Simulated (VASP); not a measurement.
BH3O3, 42 atoms in the cell. Symmetry: P3_2, No. 145, trigonal system. The conventional cell has a = 7.045 Å, b = 7.045 Å, c = 9.561 Å, α = 90.00°, β = 90.00°, γ = 120.00°. B (site symmetry 1) has 3 O at 1.38 Å as nearest neighbours. Around B (site symmetry 1) lie 3 O at 1.38 Å. H (site symmetry 1) has 1 O at 1.00 Å as nearest neighbours. H (site symmetry 1) is surrounded by 1 O at 1.00 Å. H (site symmetry 1) has 1 O at 1.00 Å as nearest neighbours. H (site symmetry 1) has 1 O at 1.00 Å as nearest neighbours. H (site symmetry 1) is surrounded by 1 O at 1.00 Å. H (site symmetry 1) is surrounded by 1 O at 1.00 Å. The cell comes from a database or a generator and needn't be the stable form of this composition.

| Item | Value |
| --- | --- |
| Program | VASP 6.6.1 |
| Task | electric field gradients |
| Functional | PBE |
| Potentials or basis | VASP PAW PBE potentials, release 64 (B, H, O) |
| Cutoff | 520 eV |
| k mesh | 3 × 3 × 2 |
| Occupations | gaussian, width 0.01 eV |
| Spin | no spin polarisation |
| Dipole correction | no |
| Further INCAR settings | LREAL = Auto; ALGO = Fast; EDIFF = 1e-08; NBANDS = 99 |

Potentials or basis: VASP PAW PBE potentials, release 64 (B, H, O).

Command:

```sh
$ cat potpaw_PBE.64/B/POTCAR potpaw_PBE.64/H/POTCAR potpaw_PBE.64/O/POTCAR > POTCAR
$ mpirun -np 1 vasp_std > vasp.out
```

Hardware: 1 thread of Intel(R) Xeon(R) Platinum 8375C CPU @ 2.90GHz (Ice Lake), with other jobs on the host.

Estimate the wall time of this run.

It took 9.7 min on 1 thread of Intel(R) Xeon(R) Platinum 8375C CPU @ 2.90GHz (Ice Lake) (shared host), peak memory 0.55 GiB. Counts: scf iterations 23, k points 6.
